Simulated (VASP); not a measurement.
# YS (Fm-3m) in VASP: a series of runs

The runs below take YS through single point, relaxation of the atoms, with r2SCAN.

All numbers are computed with VASP 6.6.1; they aren't measurements. Logs are shortened: lines on timing, memory, paths and dates and some standing lists are left out, and cuts for length are marked.

### 1 The cell of the first run

Symmetry: Fm-3m, No. 225, cubic system. The conventional cell has a = 4.753 Å, b = 4.753 Å, c = 4.753 Å, α = 90.00°, β = 90.00°, γ = 90.00°. Within 3.1 Å of Y (site symmetry m-3m) lie 6 S at 2.38 Å. S (site symmetry m-3m) has 6 Y at 2.38 Å within 3.1 Å.

### 2 Single point, r2SCAN

POSCAR reads:

```
YS
1.0
    0.0000000000      2.3766569214      2.3766569214
    2.3766569214      0.0000000000      2.3766569214
    2.3766569214      2.3766569214      0.0000000000
Y S
1 1
Direct
    0.5000000000      0.5000000000      0.5000000000
    0.0000000000      0.0000000000      0.0000000000
```

INCAR.step1 reads:

```
PREC = Accurate
ENCUT = 520
ISMEAR = -1
SIGMA = 0.03
LREAL = F
LASPH = T
NELM = 80
NBANDS = 16
GGA = PE
ALGO = Normal
EDIFF = 1E-4
LWAVE = T
LCHARG = F
```

INCAR.step2 reads:

```
PREC = Accurate
ENCUT = 520
EDIFF = 1E-7
ISMEAR = -1
SIGMA = 0.03
LREAL = F
LASPH = T
NELM = 80
ALGO = Normal
ISIF = 2
LWAVE = F
LCHARG = F
METAGGA = R2SCAN
LMIXTAU = T
NBANDS = 16
ISTART = 1
```

KPOINTS reads:

```
regular mesh
0
Gamma
  9 9 9
```

Potentials or basis: VASP PAW PBE potentials, release 64 (Y_sv, S).

Launch:

```console
$ cat potpaw_PBE.64/Y_sv/POTCAR potpaw_PBE.64/S/POTCAR > POTCAR
$ cp INCAR.step1 INCAR
$ mpirun -np 1 vasp_std > vasp.out
$ cp INCAR.step2 INCAR
$ mpirun -np 1 vasp_std > vasp.out
```

OUTCAR:

```text
PREC = Accurate
   ENCUT = 520
   EDIFF = 1E-7
   ISMEAR = -1
   LREAL = F
   LASPH = T
   NELM = 80
   ISIF = 2
   METAGGA = R2SCAN
   ISTART = 1

 ion  position               nearest neighbor table
   1  0.500  0.500  0.500-   2 2.38   2 2.38   2 2.38   2 2.38   2 2.38   2 2.38
   2  0.000  0.000  0.000-   1 2.38   1 2.38   1 2.38   1 2.38   1 2.38   1 2.38

  LATTYP: Found a face centered cubic cell.
 ALAT       =     4.7533138428

  Lattice vectors:

 A1 = (   0.0000000000,   2.3766569214,   2.3766569214)
 A2 = (   2.3766569214,   0.0000000000,   2.3766569214)
 A3 = (   2.3766569214,   2.3766569214,   0.0000000000)

Analysis of symmetry for initial positions (statically):
=====================================================================
 Subroutine PRICEL returns:
 Original cell was already a primitive cell.

 Routine SETGRP: Setting up the symmetry group for a
 face centered cubic supercell.

 Subroutine GETGRP returns: Found 48 space group operations
 (whereof 48 operations were pure point group operations)
 out of a pool of 48 trial point group operations.

The static configuration has the point symmetry O_h .

Analysis of symmetry for dynamics (positions and initial velocities):
=====================================================================
 Subroutine PRICEL returns:
 Original cell was already a primitive cell.

 Routine SETGRP: Setting up the symmetry group for a
 face centered cubic supercell.

 Subroutine GETGRP returns: Found 48 space group operations
 (whereof 48 operations were pure point group operations)
 out of a pool of 48 trial point group operations.

The dynamic configuration has the point symmetry O_h .

 Subroutine INISYM returns: Found 48 space group operations
 (whereof 48 operations are pure point group operations),
 and found     1 'primitive' translations

----------------------------------------------------------------------------------------

                                     Primitive cell

  volume of cell :      26.8491

  direct lattice vectors                    reciprocal lattice vectors
     0.000000000  2.376656921  2.376656921    -0.210379544  0.210379544  0.210379544
     2.376656921  0.000000000  2.376656921     0.210379544 -0.210379544  0.210379544
     2.376656921  2.376656921  0.000000000     0.210379544  0.210379544 -0.210379544

  length of vectors
     3.361100451  3.361100451  3.361100451     0.364388060  0.364388060  0.364388060

  position of ions in fractional coordinates (direct lattice)
     0.500000000  0.500000000  0.500000000
     0.000000000  0.000000000  0.000000000

  ion indices of the primitive-cell ions
   primitive index   ion index
                 1           1
                 2           2

----------------------------------------------------------------------------------------

 KPOINTS: regular mesh

Automatic generation of k-mesh.
 Grid dimensions read from file:
 generate k-points for:    9    9    9

 Generating k-lattice:

  Cartesian coordinates                     Fractional coordinates (reciprocal lattice)
    -0.023375505  0.023375505  0.023375505     0.111111111  0.000000000  0.000000000
     0.023375505 -0.023375505  0.023375505     0.000000000  0.111111111  0.000000000
     0.023375505  0.023375505 -0.023375505     0.000000000  0.000000000  0.111111111

  Length of vectors
     0.040487562  0.040487562  0.040487562

  Shift w.r.t. Gamma in fractional coordinates (k-lattice)
     0.000000000  0.000000000  0.000000000

 Subroutine IBZKPT returns following result:
 ===========================================

 Found     35 irreducible k-points:

 Following reciprocal coordinates:
            Coordinates               Weight
  0.000000  0.000000  0.000000      1.000000
  0.111111  0.000000  0.000000      8.000000
  0.222222  0.000000  0.000000      8.000000
  0.333333  0.000000  0.000000      8.000000
  0.444444  0.000000  0.000000      8.000000
  0.111111  0.111111  0.000000      6.000000
[... 16 lines left out ...]
 -0.333333  0.333333  0.000000     12.000000
  0.444444  0.444444  0.000000      6.000000
 [... further k-points ...]
   k-points           NKPTS =     35   k-points in BZ     NKDIM =     35   number of bands    NBANDS=     16
   number of dos      NEDOS =    301   number of ions     NIONS =      2
   total plane-waves  NPLWV =  21952
   dimension x,y,z NGX =    28 NGY =   28 NGZ =   28
   dimension x,y,z NGXF=    56 NGYF=   56 NGZF=   56
   ions per type =               1   1
   NGX,Y,Z   is equivalent  to a cutoff of  13.85, 13.85, 13.85 a.u.
   NGXF,Y,Z  is equivalent  to a cutoff of  27.70, 27.70, 27.70 a.u.
 SYSTEM =  unknown system
   PREC   = accura    normal or accurate (medium, high low for compatibility)
   ISTART =      1    job   : 0-new  1-cont  2-samecut
   ICHARG =      0    charge: 1-file 2-atom 10-const
   ISPIN  =      1    spin polarized calculation?
   LNONCOLLINEAR =      F non collinear calculations
   LSORBIT =      F    spin-orbit coupling
   LASPH  =      T    aspherical Exc in radial PAW
   ENCUT  =  520.0 eV  38.22 Ry    6.18 a.u.   6.25  6.25  6.25*2*pi/ulx,y,z
   NELM   =     80;   NELMIN=  2; NELMDL=  0     # of ELM steps
   EDIFF  = 0.1E-06   stopping-criterion for ELM
   LREAL  =      F    real-space projection
   EDIFFG = 0.1E-05   stopping-criterion for IOM
   NSW    =      0    number of steps for IOM
   IBRION =     -1    ionic relax: 0-MD 1-quasi-New 2-CG
   NFREE  =      0    steps in history (QN), initial steepest desc. (CG)
   ISIF   =      2    stress and relaxation
   ISYM   =      2    0-nonsym 1-usesym 2-fastsym
   POTIM  = 0.5000    time-step for ionic-motion
   TEBEG  =    0.0;   TEEND  =   0.0 temperature during run
   PSTRESS=    0.0 pullay stress
   NELECT =      17.0000    total number of electrons
   NUPDOWN=      -1.0000    fix difference up-down
   EMIN   =  10.00;   EMAX   =-10.00  energy-range for DOS
   EFERMI =   0.00;   METHOD = LEGACY
   ISMEAR =    -1;   SIGMA  =   0.03  broadening in eV -4-tet -1-fermi 0-gaus
   EFERMI_NEDOS =   21; number of points for ismear=-14 and -15
   IALGO  =     38    algorithm
   IMIX   =      4    mixing-type and parameters
     AMIX     =   0.40;   BMIX     =  1.00
     AMIX_MAG =   1.60;   BMIX_MAG =  1.00
  volume/ion in A,a.u.               =      13.42        90.59
  Fermi-wavevector in a.u.,A,eV,Ry     =   1.405771  2.656522 26.887734  1.976193
  Thomas-Fermi vector in A             =   2.528199
   LORBIT       =      0    0 simple, 1 ext, 2 COOP (PROOUT), +10 PAW based schemes
   METAGGA = R2SCAN    functional components
   LHFCALC =     F    Hartree Fock is set to
   AEXX    =    0.0000 exact exchange contribution
   IVDW    =     0    specifies the selected vdW correction
   LEPSILON=     F    determine dielectric tensor
   LRPA    =     F    only Hartree local field effects (RPA)
 non-spin polarized calculation
  energy-cutoff  :      520.00
  volume of cell :       26.85
 maximum number of plane-waves:       745
 NGX is ok and might be reduce to    28
   NGX = 13   NGY = 13   NGZ = 13

 number of electron      17.0000002 magnetization

 Free energy of the ion-electron system (eV)
  ---------------------------------------------------
  ext. energy  EPLUGINS =         0.00000000
  ---------------------------------------------------
  free energy    TOTEN  =       -29.09126553 eV

  energy without entropy =      -29.08845782  energy(sigma->0) =      -29.08986167

 E-fermi :  10.5733     XC(G=0): -13.4311

 val. band max:       10.4392481937   @ k =   0.1111   0.0000   0.0000
 cond. band min:      10.5981444385   @ k =  -0.1111   0.1111   0.0000
 fundamental gap:      0.1588962448
 Fermi energy:        10.5732511821

 k-point     1 :       0.0000    0.0000    0.0000
  band No.  band energies     occupation
      1     -32.8831      2.00000
      2     -12.0177      2.00000
      3     -12.0177      2.00000
      4     -12.0177      2.00000
      5      -6.4000      2.00000
      6       7.5089      2.00000
[... 8 lines left out ...]
     15      18.6837      0.00000
     16      29.0578      0.00000

 k-point     2 :       0.1111    0.0000    0.0000
  band No.  band energies     occupation
      1     -32.8545      2.00000
      2     -12.3847      2.00000
      3     -12.0322      2.00000
      4     -12.0322      2.00000
      5      -5.9145      2.00000
      6       6.4938      2.00000
[... 8 lines left out ...]
     15      19.6501      0.00000
     16      27.6181      0.00000

 k-point     3 :       0.2222    0.0000    0.0000
  band No.  band energies     occupation
      1     -32.7812      2.00000
      2     -13.1484      2.00000
      3     -12.0683      2.00000
      4     -12.0683      2.00000
      5      -4.8067      2.00000
      6       4.7090      2.00000
[... 8 lines left out ...]
     15      22.0439      0.00000
     16      25.3412      0.00000

 k-point     4 :       0.3333    0.0000    0.0000
  band No.  band energies     occupation
      1     -32.6963      2.00000
      2     -13.8533      2.00000
      3     -12.1084      2.00000
      4     -12.1084      2.00000
      5      -3.5778      2.00000
      6       3.0414      2.00000
[... 8 lines left out ...]
     15      22.2031      0.00000
     16      22.2031      0.00000
[... 324 lines left out ...]
 k-point    22 :      -0.4444    0.3333    0.0000
  band No.  band energies     occupation
      1     -32.5692      2.00000
      2     -13.5043      2.00000
      3     -12.9987      2.00000
      4     -12.4688      2.00000
      5      -4.8688      2.00000
      6       4.5342      2.00000
[... 8 lines left out ...]
     15      21.9481      0.00000
     16      22.8894      0.00000

 k-point    23 :      -0.3333    0.3333    0.0000
  band No.  band energies     occupation
      1     -32.5758      2.00000
      2     -13.5445      2.00000
      3     -13.1348      2.00000
      4     -12.3444      2.00000
      5      -4.2079      2.00000
      6       3.5416      2.00000
[... 8 lines left out ...]
     15      21.6671      0.00000
     16      23.8302      0.00000

 k-point    24 :       0.4444    0.4444    0.0000
  band No.  band energies     occupation
      1     -32.5700      2.00000
      2     -13.5456      2.00000
      3     -12.6027      2.00000
      4     -12.6027      2.00000
      5      -5.7787      2.00000
      6       5.4838      2.00000
[... 8 lines left out ...]
     15      23.2671      0.00000
     16      23.6943      0.00000

 [... further k-points ...]
[... 5 lines left out ...]
  --------------------------------------------------------------------------------------
  -------------------------------------------------------------------------------------
  Total       19.3250547     19.3250547     19.3250547     -0.0000000     -0.0000000     -0.0000000
  in kB     1153.1925702   1153.1925702   1153.1925702     -0.0000000     -0.0000000     -0.0000000
  external PRESSURE =    1153.1925702 kB  Pullay stress =       0.0000000 kB

 VOLUME and BASIS-vectors are now :
 -----------------------------------------------------------------------------
  energy-cutoff  :      520.00
  volume of cell :       26.85
      direct lattice vectors                 reciprocal lattice vectors
     0.000000000  2.376656921  2.376656921    -0.210379544  0.210379544  0.210379544
     2.376656921  0.000000000  2.376656921     0.210379544 -0.210379544  0.210379544
     2.376656921  2.376656921  0.000000000     0.210379544  0.210379544 -0.210379544

 POSITION                                       TOTAL-FORCE (eV/Angst)
 -----------------------------------------------------------------------------------
      2.37666      2.37666      2.37666         0.000000      0.000000     -0.000000
      0.00000      0.00000      0.00000        -0.000000     -0.000000      0.000000
 -----------------------------------------------------------------------------------
    total drift:                                0.000000      0.000000      0.000000

  FREE ENERGIE OF THE ION-ELECTRON SYSTEM (eV)
  ---------------------------------------------------
  free  energy   TOTEN  =       -29.0912655316 eV

  energy  without entropy=      -29.0884578173  energy(sigma->0) =      -29.08986167
```

It took 80 s on 1 thread of Intel Xeon Platinum 8488C (Sapphire Rapids), shared host; peak memory 0.19 GiB.

What came out:

| Item | Value |
| --- | --- |
| Free energy | -29.0913 eV |
| Pressure | 115.3 GPa |

Caveat: the PAW data sets were made with another functional, which shifts forces and pressure a little.

(Continued in part 2 of 3.)
